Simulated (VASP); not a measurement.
# LiFeP (P4/nmm) in VASP: single point with PBEsol

Aim: the single point of LiFeP with PBEsol.

Program: VASP 6.6.1. These are calculated values, not measurements. Logs are shortened: lines on timing, memory, paths and dates and some standing lists are left out, and cuts for length are marked.

## Step 1: The cell of the first run

Symmetry: P4/nmm, No. 129, tetragonal system. Conventional cell: a = 3.692 Å, b = 3.692 Å, c = 6.031 Å, α = 90.00°, β = 90.00°, γ = 90.00°. Li (site symmetry 4mm) has 6 P at 2.75 to 3.26 Å and 4 Fe at 2.77 Å and 8 Li at 3.23 to 3.69 Å within 3.7 Å. Fe (site symmetry -4m2) has 4 P at 2.20 Å and 4 Fe at 2.61 Å and 4 Li at 2.77 Å within 2.9 Å. Within 2.9 Å of P (site symmetry 4mm) lie 4 Fe at 2.20 Å and 5 Li at 2.75 to 2.78 Å.

## Step 2: Single point, PBEsol

INCAR

```
SYSTEM = LiFeP
PREC = Accurate ; ENCUT = 750
EDIFF = 1E-6 ; ISMEAR = 0
SIGMA = 0.1 ; LREAL = .False.
LASPH = .True. ; NELM = 120
ALGO = Normal ; ISIF = 2
LWAVE = .False. ; LCHARG = .False.
GGA = PS ; NBANDS = 25
GGA_COMPAT = .False.
```

KPOINTS

```
regular mesh
0
Gamma
  10 10 6
  0 0 0
```

POSCAR

```
LiFeP
1.0
    3.6923900000      0.0000000000      0.0000000000
    0.0000000000      3.6923900000      0.0000000000
    0.0000000000      0.0000000000      6.0308100000
Li Fe P
2 2 2
Direct
    0.0000000000      0.5000000000      0.6580232165
    0.5000000000      0.0000000000      0.3419767835
    0.0000000000      0.0000000000      0.0000000000
    0.5000000000      0.5000000000      0.0000000000
    0.5000000000      0.0000000000      0.8022411272
    0.0000000000      0.5000000000      0.1977588728
```

Potentials or basis: VASP PAW PBE potentials, release 64 (Li_sv, Fe, P).

Started as:

```bash
$ cat potpaw_PBE.64/Li_sv/POTCAR potpaw_PBE.64/Fe/POTCAR potpaw_PBE.64/P/POTCAR > POTCAR
$ mpirun -np 1 vasp_std > vasp.out
```

OUTCAR:

```text
SYSTEM = LiFeP
   PREC = Accurate
   ENCUT = 750
   EDIFF = 1E-6
   ISMEAR = 0
   LREAL = .False.
   LASPH = .True.
   NELM = 120
   ISIF = 2
   GGA = PS

 ion  position               nearest neighbor table
   1  0.000  0.500  0.658-   5 2.75   5 2.75   5 2.75   5 2.75   4 2.77   4 2.77   3 2.77   3 2.77
                             6 2.78
   2  0.500  0.000  0.342-   6 2.75   6 2.75   6 2.75   6 2.75   4 2.77   3 2.77   3 2.77   4 2.77
                             5 2.78
   3  0.000  0.000  0.000-   5 2.20   6 2.20   6 2.20   5 2.20   4 2.61   4 2.61   4 2.61   4 2.61
                             2 2.77   1 2.77   2 2.77   1 2.77
   4  0.500  0.500  0.000-   5 2.20   6 2.20   5 2.20   6 2.20   3 2.61   3 2.61   3 2.61   3 2.61
                             1 2.77   2 2.77   2 2.77   1 2.77
   5  0.500  0.000  0.802-   3 2.20   4 2.20   4 2.20   3 2.20   1 2.75   1 2.75   1 2.75   1 2.75
                             2 2.78
   6  0.000  0.500  0.198-   3 2.20   4 2.20   3 2.20   4 2.20   2 2.75   2 2.75   2 2.75   2 2.75
                             1 2.78

  LATTYP: Found a simple tetragonal cell.
 ALAT       =     3.6923900000
 C/A-ratio  =     1.6333079658

  Lattice vectors:

 A1 = (   3.6923900000,   0.0000000000,   0.0000000000)
 A2 = (   0.0000000000,   3.6923900000,   0.0000000000)
 A3 = (   0.0000000000,   0.0000000000,   6.0308100000)

Analysis of symmetry for initial positions (statically):
=====================================================================
 Subroutine PRICEL returns:
 Original cell was already a primitive cell.

 Routine SETGRP: Setting up the symmetry group for a
 simple tetragonal supercell.

 Subroutine GETGRP returns: Found 16 space group operations
 (whereof  8 operations were pure point group operations)
 out of a pool of 16 trial point group operations.

The static configuration has the point symmetry D_2d.
 The point group associated with its full space group is D_4h.

Analysis of symmetry for dynamics (positions and initial velocities):
=====================================================================
 Subroutine PRICEL returns:
 Original cell was already a primitive cell.

 Routine SETGRP: Setting up the symmetry group for a
 simple tetragonal supercell.

 Subroutine GETGRP returns: Found 16 space group operations
 (whereof  8 operations were pure point group operations)
 out of a pool of 16 trial point group operations.

The dynamic configuration has the point symmetry D_2d.
 The point group associated with its full space group is D_4h.

 Subroutine INISYM returns: Found 16 space group operations
 (whereof  8 operations are pure point group operations),
 and found     1 'primitive' translations

----------------------------------------------------------------------------------------

                                     Primitive cell

  volume of cell :      82.2225

  direct lattice vectors                    reciprocal lattice vectors
     3.692390000  0.000000000  0.000000000     0.270827296  0.000000000  0.000000000
     0.000000000  3.692390000  0.000000000     0.000000000  0.270827296  0.000000000
     0.000000000  0.000000000  6.030810000     0.000000000  0.000000000  0.165815206

  length of vectors
     3.692390000  3.692390000  6.030810000     0.270827296  0.270827296  0.165815206

  position of ions in fractional coordinates (direct lattice)
     0.000000000  0.500000000  0.658023216
     0.500000000  0.000000000  0.341976784
     0.000000000  0.000000000  0.000000000
     0.500000000  0.500000000  0.000000000
     0.500000000  0.000000000  0.802241127
     0.000000000  0.500000000  0.197758873

  ion indices of the primitive-cell ions
   primitive index   ion index
                 1           1
                 2           2
                 3           3
                 4           4
                 5           5
                 6           6

----------------------------------------------------------------------------------------

 KPOINTS: regular mesh

Automatic generation of k-mesh.
 Grid dimensions read from file:
 generate k-points for:   10   10    6

 Generating k-lattice:

  Cartesian coordinates                     Fractional coordinates (reciprocal lattice)
     0.027082730  0.000000000  0.000000000     0.100000000  0.000000000  0.000000000
     0.000000000  0.027082730  0.000000000     0.000000000  0.100000000  0.000000000
     0.000000000  0.000000000  0.027635868     0.000000000  0.000000000  0.166666667

  Length of vectors
     0.027082730  0.027082730  0.027635868

  Shift w.r.t. Gamma in fractional coordinates (k-lattice)
     0.000000000  0.000000000  0.000000000

 Subroutine IBZKPT returns following result:
 ===========================================

 Found     84 irreducible k-points:

 Following reciprocal coordinates:
            Coordinates               Weight
  0.000000  0.000000  0.000000      1.000000
  0.100000  0.000000  0.000000      4.000000
  0.200000  0.000000  0.000000      4.000000
  0.300000  0.000000  0.000000      4.000000
  0.400000  0.000000  0.000000      4.000000
  0.500000  0.000000  0.000000      2.000000
[... 16 lines left out ...]
  0.100000  0.000000  0.166667      8.000000
  0.200000  0.000000  0.166667      8.000000
 [... further k-points ...]
   k-points           NKPTS =     84   k-points in BZ     NKDIM =     84   number of bands    NBANDS=     25
   number of dos      NEDOS =    301   number of ions     NIONS =      6
   total plane-waves  NPLWV =  69984
   dimension x,y,z NGX =    36 NGY =   36 NGZ =   54
   dimension x,y,z NGXF=    72 NGYF=   72 NGZF=  108
   ions per type =               2   2   2
   NGX,Y,Z   is equivalent  to a cutoff of  16.21, 16.21, 14.89 a.u.
   NGXF,Y,Z  is equivalent  to a cutoff of  32.42, 32.42, 29.77 a.u.
 SYSTEM =  LiFeP
   PREC   = accura    normal or accurate (medium, high low for compatibility)
   ISTART =      0    job   : 0-new  1-cont  2-samecut
   ICHARG =      2    charge: 1-file 2-atom 10-const
   ISPIN  =      1    spin polarized calculation?
   LNONCOLLINEAR =      F non collinear calculations
   LSORBIT =      F    spin-orbit coupling
   LASPH  =      T    aspherical Exc in radial PAW
   ENCUT  =  750.0 eV  55.12 Ry    7.42 a.u.   8.25  8.25 13.47*2*pi/ulx,y,z
   NELM   =    120;   NELMIN=  2; NELMDL= -5     # of ELM steps
   EDIFF  = 0.1E-05   stopping-criterion for ELM
   LREAL  =      F    real-space projection
   EDIFFG = 0.1E-04   stopping-criterion for IOM
   NSW    =      0    number of steps for IOM
   IBRION =     -1    ionic relax: 0-MD 1-quasi-New 2-CG
   NFREE  =      0    steps in history (QN), initial steepest desc. (CG)
   ISIF   =      2    stress and relaxation
   ISYM   =      2    0-nonsym 1-usesym 2-fastsym
   POTIM  = 0.5000    time-step for ionic-motion
   TEBEG  =    0.0;   TEEND  =   0.0 temperature during run
   PSTRESS=    0.0 pullay stress
   NELECT =      32.0000    total number of electrons
   NUPDOWN=      -1.0000    fix difference up-down
   EMIN   =  10.00;   EMAX   =-10.00  energy-range for DOS
   EFERMI =   0.00;   METHOD = LEGACY
   ISMEAR =     0;   SIGMA  =   0.10  broadening in eV -4-tet -1-fermi 0-gaus
   EFERMI_NEDOS =   21; number of points for ismear=-14 and -15
   IALGO  =     38    algorithm
   IMIX   =      4    mixing-type and parameters
     AMIX     =   0.40;   BMIX     =  1.00
     AMIX_MAG =   1.60;   BMIX_MAG =  1.00
  volume/ion in A,a.u.               =      13.70        92.48
  Fermi-wavevector in a.u.,A,eV,Ry     =   1.195257  2.258708 19.437812  1.428639
  Thomas-Fermi vector in A             =   2.331227
   LORBIT       =      0    0 simple, 1 ext, 2 COOP (PROOUT), +10 PAW based schemes
   GGA     = PS    functional components
   LHFCALC =     F    Hartree Fock is set to
   AEXX    =    0.0000 exact exchange contribution
   IVDW    =     0    specifies the selected vdW correction
   LEPSILON=     F    determine dielectric tensor
   LRPA    =     F    only Hartree local field effects (RPA)
 non-spin polarized calculation
 Gauss-broadening in eV      SIGMA  =   0.10
  energy-cutoff  :      750.00
  volume of cell :       82.22
 maximum number of plane-waves:      3864
 NGX is ok and might be reduce to    36
   NGX = 17   NGY = 17   NGZ = 27

 number of electron      31.9999986 magnetization

 Free energy of the ion-electron system (eV)
  ---------------------------------------------------
  ext. energy  EPLUGINS =         0.00000000
  ---------------------------------------------------
  free energy    TOTEN  =       -37.52877164 eV

  energy without entropy =      -37.51445051  energy(sigma->0) =      -37.52161107

 E-fermi :   5.1421     XC(G=0): -10.3903

 val. band max:        5.1328405131   @ k =   0.4000   0.4000   0.1667
 cond. band min:       5.1426597608   @ k =   0.1000   0.0000   0.5000
 fundamental gap:      0.0098192477
 Fermi energy:         5.1421030282

 k-point     1 :       0.0000    0.0000    0.0000
  band No.  band energies     occupation
      1     -40.2851      2.00000
      2     -40.2779      2.00000
      3      -7.2457      2.00000
      4      -5.3286      2.00000
      5      -0.3198      2.00000
      6       0.4535      2.00000
[... 17 lines left out ...]
     24      10.9632      0.00000
     25      11.0738      0.00000

 k-point     2 :       0.1000    0.0000    0.0000
  band No.  band energies     occupation
      1     -40.2848      2.00000
      2     -40.2780      2.00000
      3      -7.1657      2.00000
      4      -5.3162      2.00000
      5      -0.2446      2.00000
      6       0.5017      2.00000
[... 17 lines left out ...]
     24      11.1619      0.00000
     25      11.3858      0.00000

 k-point     3 :       0.2000    0.0000    0.0000
  band No.  band energies     occupation
      1     -40.2841      2.00000
      2     -40.2783      2.00000
      3      -6.9349      2.00000
      4      -5.2972      2.00000
      5      -0.0381      2.00000
      6       0.5854      2.00000
[... 552 lines left out ...]
 k-point    23 :       0.1000    0.0000    0.1667
  band No.  band energies     occupation
      1     -40.2848      2.00000
      2     -40.2780      2.00000
      3      -7.1437      2.00000
      4      -5.3715      2.00000
      5      -0.1785      2.00000
      6       0.5394      2.00000
[... 17 lines left out ...]
     24      11.3935      0.00000
     25      11.4466      0.00000

 k-point    24 :       0.2000    0.0000    0.1667
  band No.  band energies     occupation
      1     -40.2841      2.00000
      2     -40.2783      2.00000
      3      -6.9137      2.00000
      4      -5.3438      2.00000
      5      -0.0144      2.00000
      6       0.5942      2.00000
[... 17 lines left out ...]
     24      11.7759      0.00000
     25      11.7820      0.00000

 [... further k-points ...]
[... 5 lines left out ...]
  --------------------------------------------------------------------------------------
  -------------------------------------------------------------------------------------
  Total       -1.7490186     -1.7490186     -1.9912456      0.0000000      0.0000000     -0.0000000
  in kB      -34.0811498    -34.0811498    -38.8011540      0.0000000      0.0000000     -0.0000000
  external PRESSURE =     -35.6544845 kB  Pullay stress =       0.0000000 kB

 VOLUME and BASIS-vectors are now :
 -----------------------------------------------------------------------------
  energy-cutoff  :      750.00
  volume of cell :       82.22
      direct lattice vectors                 reciprocal lattice vectors
     3.692390000  0.000000000  0.000000000     0.270827296  0.000000000  0.000000000
     0.000000000  3.692390000  0.000000000     0.000000000  0.270827296  0.000000000
     0.000000000  0.000000000  6.030810000     0.000000000  0.000000000  0.165815206

 POSITION                                       TOTAL-FORCE (eV/Angst)
 -----------------------------------------------------------------------------------
      0.00000      1.84620      3.96841         0.000000      0.000000      0.004776
      1.84620      0.00000      2.06240         0.000000      0.000000     -0.004776
      0.00000      0.00000      0.00000         0.000000      0.000000      0.000000
      1.84620      1.84620      0.00000         0.000000     -0.000000      0.000000
      1.84620      0.00000      4.83816         0.000000      0.000000     -0.061743
      0.00000      1.84620      1.19265        -0.000000      0.000000      0.061743
 -----------------------------------------------------------------------------------
    total drift:                                0.000000      0.000000     -0.000000

  FREE ENERGIE OF THE ION-ELECTRON SYSTEM (eV)
  ---------------------------------------------------
  free  energy   TOTEN  =       -37.5287716379 eV

  energy  without entropy=      -37.5144505099  energy(sigma->0) =      -37.52161107
```

Run time: 3.7 min. Hardware: 1 thread of Intel Xeon 8481C, shared host; peak memory 0.44 GiB.

What came out:

```yaml
Free_energy: -37.5288 eV
Pressure: -3.6 GPa
Largest_force: 0.062 eV/Å
Band_gap_on_the_k_mesh: zero (bands 16 and 17 overlap by 0.56 eV)
```

Forces on the atoms (eV/Å):
```
Li   0.000  0.000  0.005
Li   0.000  0.000 -0.005
Fe   0.000  0.000  0.000
Fe   0.000  0.000  0.000
P    0.000  0.000 -0.062
P    0.000  0.000  0.062
```

Caveat: the cell stands under tension; the PAW data sets were made with another functional, which shifts forces and pressure a little; the run has no spin polarisation.
